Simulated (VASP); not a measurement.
# Nb2AlC (P6_3/mmc) in VASP: relaxation of cell and atoms with PBEsol

Aim: the relaxation of cell and atoms of Nb2AlC with PBEsol.

All numbers are computed with VASP 6.6.1; they aren't measurements. Logs are shortened: lines on timing, memory, paths and dates and some standing lists are left out, and cuts for length are marked.

## (1) The cell of the first run

The structure is hexagonal, space group P6_3/mmc (No. 194). The conventional cell has a = 3.123 Å, b = 3.123 Å, c = 13.938 Å, α = 90.00°, β = 90.00°, γ = 120.00°. Within 4.0 Å of Al (site symmetry -6m2) lie 6 Nb at 2.87 Å and 6 Al at 3.12 Å and 6 C at 3.92 Å. Within 2.9 Å of Nb (site symmetry 3m) lie 3 C at 2.19 Å and 3 Al at 2.87 Å. Within 2.9 Å of C (site symmetry -3m) lie 6 Nb at 2.19 Å.

## (2) Relaxation of cell and atoms, PBEsol

File INCAR:

```
PREC     = Accurate       # precision mode
ENCUT    = 600            # plane-wave cutoff, eV
EDIFF    = 1E-7           # SCF threshold, eV
ISMEAR   = -1             # smearing method
SIGMA    = 0.1            # smearing width, eV
LREAL    = F              # projectors in reciprocal space
LASPH    = T              # aspherical terms in the spheres
NELM     = 100            # most SCF steps
ALGO     = Normal         # electronic algorithm
ISIF     = 3              # what is computed and relaxed
LWAVE    = F              # write WAVECAR
LCHARG   = F              # write CHGCAR
GGA      = PS             # functional
IBRION   = 2              # ionic algorithm
NSW      = 60             # ionic steps
EDIFFG   = -0.03          # ionic threshold
```

File KPOINTS:

```
Automatic mesh
0
Gamma
  11 11 3
```

File POSCAR:

```
Nb2AlC
1.0
    3.1225700000      0.0000000000      0.0000000000
   -1.5612800000      2.7042200000      0.0000000000
    0.0000000000      0.0000000000     13.9380700000
Al Nb C
2 4 2
Direct
    0.3333333333      0.6666666667      0.7500000000
    0.6666666667      0.3333333333      0.2500000000
    0.3333333333      0.6666666667      0.0897500000
    0.6666666667      0.3333333333      0.5897500000
    0.6666666667      0.3333333333      0.9102500000
    0.3333333333      0.6666666667      0.4102500000
    0.0000000000      0.0000000000      0.0000000000
    0.0000000000      0.0000000000      0.5000000000
```

Potentials or basis: VASP PAW PBE potentials, release 64 (Al, Nb_sv, C).

The run is started by

```sh
$ cat potpaw_PBE.64/Al/POTCAR potpaw_PBE.64/Nb_sv/POTCAR potpaw_PBE.64/C/POTCAR > POTCAR
$ mpirun -np 1 vasp_std > vasp.out
```

OUTCAR:

```text
PREC = Accurate
   ENCUT = 600
   EDIFF = 1E-7
   ISMEAR = -1
   LREAL = F
   LASPH = T
   NELM = 100
   ISIF = 3
   GGA = PS
   IBRION = 2
   NSW = 60
   EDIFFG = -0.03

 ion  position               nearest neighbor table
   1  0.333  0.667  0.750-   4 2.87   5 2.87   4 2.87   5 2.87   4 2.87   5 2.87
   2  0.667  0.333  0.250-   3 2.87   6 2.87   3 2.87   6 2.87   3 2.87   6 2.87
   3  0.333  0.667  0.090-   7 2.19   7 2.19   7 2.19   2 2.87   2 2.87   2 2.87
   4  0.667  0.333  0.590-   8 2.19   8 2.19   8 2.19   1 2.87   1 2.87   1 2.87
   5  0.667  0.333  0.910-   7 2.19   7 2.19   7 2.19   1 2.87   1 2.87   1 2.87
   6  0.333  0.667  0.410-   8 2.19   8 2.19   8 2.19   2 2.87   2 2.87   2 2.87
   7  0.000  0.000  0.000-   3 2.19   5 2.19   5 2.19   3 2.19   5 2.19   3 2.19
   8  0.000  0.000  0.500-   6 2.19   4 2.19   6 2.19   4 2.19   4 2.19   6 2.19

  LATTYP: Found a hexagonal cell.
 ALAT       =     3.1225700000
 C/A-ratio  =     4.4636533368

  Lattice vectors:

 A1 = (   3.1225700000,   0.0000000000,   0.0000000000)
 A2 = (  -1.5612800000,   2.7042200000,   0.0000000000)
 A3 = (   0.0000000000,   0.0000000000,  13.9380700000)

Analysis of symmetry for initial positions (statically):
=====================================================================
 Subroutine PRICEL returns:
 Original cell was already a primitive cell.

 Routine SETGRP: Setting up the symmetry group for a
 hexagonal supercell.

 Subroutine GETGRP returns: Found 24 space group operations
 (whereof 12 operations were pure point group operations)
 out of a pool of 24 trial point group operations.

The static configuration has the point symmetry D_3d.
 The point group associated with its full space group is D_6h.

Analysis of symmetry for dynamics (positions and initial velocities):
=====================================================================
 Subroutine PRICEL returns:
 Original cell was already a primitive cell.

 Routine SETGRP: Setting up the symmetry group for a
 hexagonal supercell.

 Subroutine GETGRP returns: Found 24 space group operations
 (whereof 12 operations were pure point group operations)
 out of a pool of 24 trial point group operations.

The dynamic configuration has the point symmetry D_3d.
 The point group associated with its full space group is D_6h.

 Subroutine INISYM returns: Found 24 space group operations
 (whereof 12 operations are pure point group operations),
 and found     1 'primitive' translations

----------------------------------------------------------------------------------------
[... 115 lines left out ...]
   PSTRESS=    0.0 pullay stress
   NELECT =      66.0000    total number of electrons
   NUPDOWN=      -1.0000    fix difference up-down
   EMIN   =  10.00;   EMAX   =-10.00  energy-range for DOS
   EFERMI =   0.00;   METHOD = LEGACY
   ISMEAR =    -1;   SIGMA  =   0.10  broadening in eV -4-tet -1-fermi 0-gaus
   EFERMI_NEDOS =   21; number of points for ismear=-14 and -15
   IALGO  =     38    algorithm
   IMIX   =      4    mixing-type and parameters
     AMIX     =   0.40;   BMIX     =  1.00
     AMIX_MAG =   1.60;   BMIX_MAG =  1.00
  volume/ion in A,a.u.               =      14.71        99.28
  Fermi-wavevector in a.u.,A,eV,Ry     =   1.350011  2.551150 24.797009  1.822529
  Thomas-Fermi vector in A             =   2.477550
   LORBIT       =      0    0 simple, 1 ext, 2 COOP (PROOUT), +10 PAW based schemes
   GGA     = PS    functional components
   LHFCALC =     F    Hartree Fock is set to
   AEXX    =    0.0000 exact exchange contribution
   IVDW    =     0    specifies the selected vdW correction
   LEPSILON=     F    determine dielectric tensor
   LRPA    =     F    only Hartree local field effects (RPA)
 conjugate gradient relaxation of ions
 non-spin polarized calculation
  energy-cutoff  :      600.00
  volume of cell :      117.69
 maximum number of plane-waves:      3962
 NGX is ok and might be reduce to    28
   NGX = 13   NGY = 13   NGZ = 55

--------------------------------------- Ionic step        1  -------------------------------------------

 number of electron      66.0000002 magnetization

 Free energy of the ion-electron system (eV)
  ---------------------------------------------------
  ext. energy  EPLUGINS =         0.00000000
  ---------------------------------------------------
  free energy    TOTEN  =       -75.96106744 eV

  energy without entropy =      -75.86574361  energy(sigma->0) =      -75.91340552

------------------------ aborting loop because EDIFF is reached ----------------------------------------

  FORCE on cell =-STRESS in cart. coord.  units (eV):
  Direction    XX          YY          ZZ          XY          YZ          ZX
  --------------------------------------------------------------------------------------
  -------------------------------------------------------------------------------------
  Total       -4.6335176     -4.6335007     -4.5961071     -0.0000086      0.0000000     -0.0000000
  in kB      -63.0760599    -63.0758293    -62.5667903     -0.0001166      0.0000000     -0.0000000
  external PRESSURE =     -62.9062265 kB  Pullay stress =       0.0000000 kB
[... 239 lines left out ...]
--------------------------------------- Ionic step        7  -------------------------------------------

 number of electron      66.0000001 magnetization

 Free energy of the ion-electron system (eV)
  ---------------------------------------------------
  ext. energy  EPLUGINS =         0.00000000
  ---------------------------------------------------
  free energy    TOTEN  =       -76.04239965 eV

  energy without entropy =      -75.95158818  energy(sigma->0) =      -75.99699392

 E-fermi :  10.4801     XC(G=0): -12.1006

 val. band max:       10.4660419281   @ k =   0.0909   0.0909   0.3333
 cond. band min:      10.5229656469   @ k =   0.0909   0.0909   0.3333
 fundamental gap:      0.0569237189
 Fermi energy:        10.4800833104

 k-point     1 :       0.0000    0.0000    0.0000
  band No.  band energies     occupation
      1     -44.5001      2.00000
      2     -44.4999      2.00000
      3     -44.4090      2.00000
      4     -44.4088      2.00000
      5     -21.0262      2.00000
      6     -21.0187      2.00000
[... 997 lines left out ...]
     38      11.8949      0.00000
     39      12.4427      0.00000

 [... further k-points ...]

------------------------ aborting loop because EDIFF is reached ----------------------------------------

  FORCE on cell =-STRESS in cart. coord.  units (eV):
  Direction    XX          YY          ZZ          XY          YZ          ZX
  --------------------------------------------------------------------------------------
  -------------------------------------------------------------------------------------
  Total        0.0776441      0.0776438      0.1745866      0.0000001      0.0000000      0.0000000
  in kB        1.0862928      1.0862889      2.4425839      0.0000020      0.0000000      0.0000000
  external PRESSURE =       1.5383885 kB  Pullay stress =       0.0000000 kB
[... 23 lines left out ...]
  FREE ENERGIE OF THE ION-ELECTRON SYSTEM (eV)
  ---------------------------------------------------
  free  energy   TOTEN  =       -76.0423996466 eV

  energy  without entropy=      -75.9515881838  energy(sigma->0) =      -75.99699392

 reached required accuracy - stopping structural energy minimisation
```

OSZICAR:

```text
N       E                     dE             d eps       ncg     rms          rms(c)
[... 80 lines left out ...]
DAV:   2    -0.760424466186E+02    0.10443E-03   -0.35224E-03  2889   0.464E-01    0.477E-02
DAV:   3    -0.760424078874E+02    0.38731E-04   -0.46688E-04  3642   0.127E-01    0.227E-02
DAV:   4    -0.760424015213E+02    0.63661E-05   -0.84714E-05  3526   0.425E-02    0.130E-02
DAV:   5    -0.760424007977E+02    0.72363E-06   -0.17436E-05  4432   0.238E-02    0.638E-03
DAV:   6    -0.760424004331E+02    0.36461E-06   -0.16785E-06  3601   0.726E-03    0.399E-03
DAV:   7    -0.760423996552E+02    0.77786E-06   -0.55852E-07  2952   0.521E-03    0.862E-04
DAV:   8    -0.760423995552E+02    0.10003E-06   -0.14418E-07  1981   0.294E-03    0.533E-04
DAV:   9    -0.760423996466E+02   -0.91355E-07   -0.42746E-08  1787   0.222E-03
   7 F= -.76042400E+02 E0= -.75996994E+02  d E =-.129703E-02
```

CONTCAR:

```text
Nb2AlC
   1.00000000000000
     3.0908579887936920   -0.0000000586540904   -0.0000000000000000
    -1.5454240959713887    2.6767567727145858   -0.0000000000000000
     0.0000000000000000   -0.0000000000000000   13.8415262693457759
  Al              Nb              C
     2     4     2
Direct
     0.3333333332999970    0.6666666667000030    0.7500000000000000
     0.6666666667000030    0.3333333332999970    0.2500000000000000
     0.3333333332999970    0.6666666667000030    0.0886900596140146
     0.6666666667000030    0.3333333332999970    0.5886900596140147
     0.6666666667000030    0.3333333332999970    0.9113099403859853
     0.3333333332999970    0.6666666667000030    0.4113099403859853
     0.0000000000000000    0.0000000000000000    0.0000000000000000
     0.0000000000000000    0.0000000000000000    0.5000000000000000

  0.00000000E+00  0.00000000E+00  0.00000000E+00
  0.00000000E+00  0.00000000E+00  0.00000000E+00
  0.00000000E+00  0.00000000E+00  0.00000000E+00
  0.00000000E+00  0.00000000E+00  0.00000000E+00
  0.00000000E+00  0.00000000E+00  0.00000000E+00
  0.00000000E+00  0.00000000E+00  0.00000000E+00
  0.00000000E+00  0.00000000E+00  0.00000000E+00
  0.00000000E+00  0.00000000E+00  0.00000000E+00
```

Run time: 19 min. Hardware: 1 thread of Intel Xeon Platinum 8488C (Sapphire Rapids), shared host; peak memory 0.4 GiB.

What came out:

```
Free energy                           : -76.0424 eV
Relaxed volume                        : 14.31 Å³/atom
Relaxed cell                          : a = 3.091 Å, b = 3.091 Å, c = 13.842 Å, α = 90.00°, β = 90.00°, γ = 120.00°
Space group after relaxing (to 0.1 Å) : P6_3/mmc (No. 194)
Energy gained by relaxing             : 10.2 meV/atom
Ionic steps                           : 7
Pressure after relaxing               : 0.2 GPa
Largest force after relaxing          : 0.023 eV/Å
Band gap on the k mesh                : zero (bands 33 and 34 overlap by 1.93 eV)
```

Forces in eV/Å, atoms in the order of the input:
```
Al   0.000  0.000  0.000
Al   0.000  0.000  0.000
Nb   0.000  0.000  0.023
Nb   0.000  0.000  0.023
Nb   0.000  0.000 -0.023
Nb   0.000  0.000 -0.023
C    0.000  0.000  0.000
C    0.000  0.000  0.000
```

Stress tensor (GPa, compression positive):
```
0.11 0.00 0.00
0.00 0.11 0.00
0.00 0.00 0.24
```

Step by step:
| step | energy change (eV) | largest force (eV/Å) | pressure (GPa) | volume (Å³) |
| --- | --- | --- | --- | --- |
| 1 | 0.0000 | 0.6361 | -6.29 | 117.69 |
| 2 | 0.2560 | 1.2766 | 15.52 | 108.13 |
| 3 | -0.0800 | 0.0910 | 0.02 | 114.43 |
| 4 | -0.0801 | 0.0789 | 0.15 | 114.36 |
| 5 | -0.0800 | 0.0667 | 0.29 | 114.30 |
| 6 | -0.0813 | 0.0004 | 0.19 | 114.46 |
| 7 | -0.0813 | 0.0228 | 0.15 | 114.52 |

Final structure:
```
Al Nb C
1.0
     3.09086    0.00000    0.00000
    -1.54542    2.67676    0.00000
     0.00000    0.00000   13.84153
Al Nb C
2 4 2
Cartesian
  0.0000 1.7845 10.3811
  1.5454 0.8923 3.4604
  0.0000 1.7845 1.2276
  1.5454 0.8923 8.1484
  1.5454 0.8923 12.6139
  0.0000 1.7845 5.6932
  0.0000 0.0000 0.0000
  0.0000 0.0000 6.9208
```

Caveat: the PAW data sets were made with another functional, which shifts forces and pressure a little.

The gap in the log of VASP goes by the Fermi energy; the results here count the filled bands.